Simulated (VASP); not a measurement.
A run of VASP 6.6.1:

INCAR

```
ALGO = Normal
EDIFF = 1E-6
ENCUT = 520
GGA = PS
GGA_COMPAT = F
ISIF = 2
ISMEAR = 1
KPAR = 4
LASPH = T
LCHARG = F
LMAXMIX = 4
LORBIT = 11
LREAL = F
LSORBIT = T
LWAVE = F
MAGMOM = 0 0 0 0 0 0
NELM = 80
PREC = Accurate
SIGMA = 0.1
```

File KPOINTS:

```
k-points
0
Gamma
  10 10 10
```

POSCAR

```
YSb                                     
1.0
    0.0000000000      3.0591378997      3.0591378997
    3.0591378997      0.0000000000      3.0591378997
    3.0591378997      3.0591378997      0.0000000000
  Y               Sb            
     1     1
Direct
     0.5000000000000000    0.5000000000000000    0.5000000000000000
     0.0000000000000000    0.0000000000000000    0.0000000000000000
```

The input KPOINTS_OPT:

```
explicit points
202
Reciprocal
 0.0000000000  0.0000000000  0.0000000000 1
 0.0555555556  0.0000000000  0.0555555556 1
 0.1111111111  0.0000000000  0.1111111111 1
 0.1666666667  0.0000000000  0.1666666667 1
 0.2222222222  0.0000000000  0.2222222222 1
 0.2777777778  0.0000000000  0.2777777778 1
[... 194 lines left out ...]
 0.4878091500  0.0121908500  0.5000000000 1
 0.5121908500 -0.0121908500  0.5000000000 1
```

Potentials or basis: VASP PAW PBE potentials, release 64 (Y_sv, Sb).

Command:

```bash
$ cat potpaw_PBE.64/Y_sv/POTCAR potpaw_PBE.64/Sb/POTCAR > POTCAR
$ mpirun -np 4 vasp_ncl > vasp.out
```

Hardware: 4 MPI ranks on Intel(R) Xeon(R) Platinum 8488C (Sapphire Rapids), with other jobs on the host.

**Question.** How long does it take, and how much memory?

**Answer.** It took 110 s on 4 MPI ranks on Intel(R) Xeon(R) Platinum 8488C (Sapphire Rapids) (shared host), peak memory 0.42 GiB a rank. Counts: scf iterations 59, k points 47.
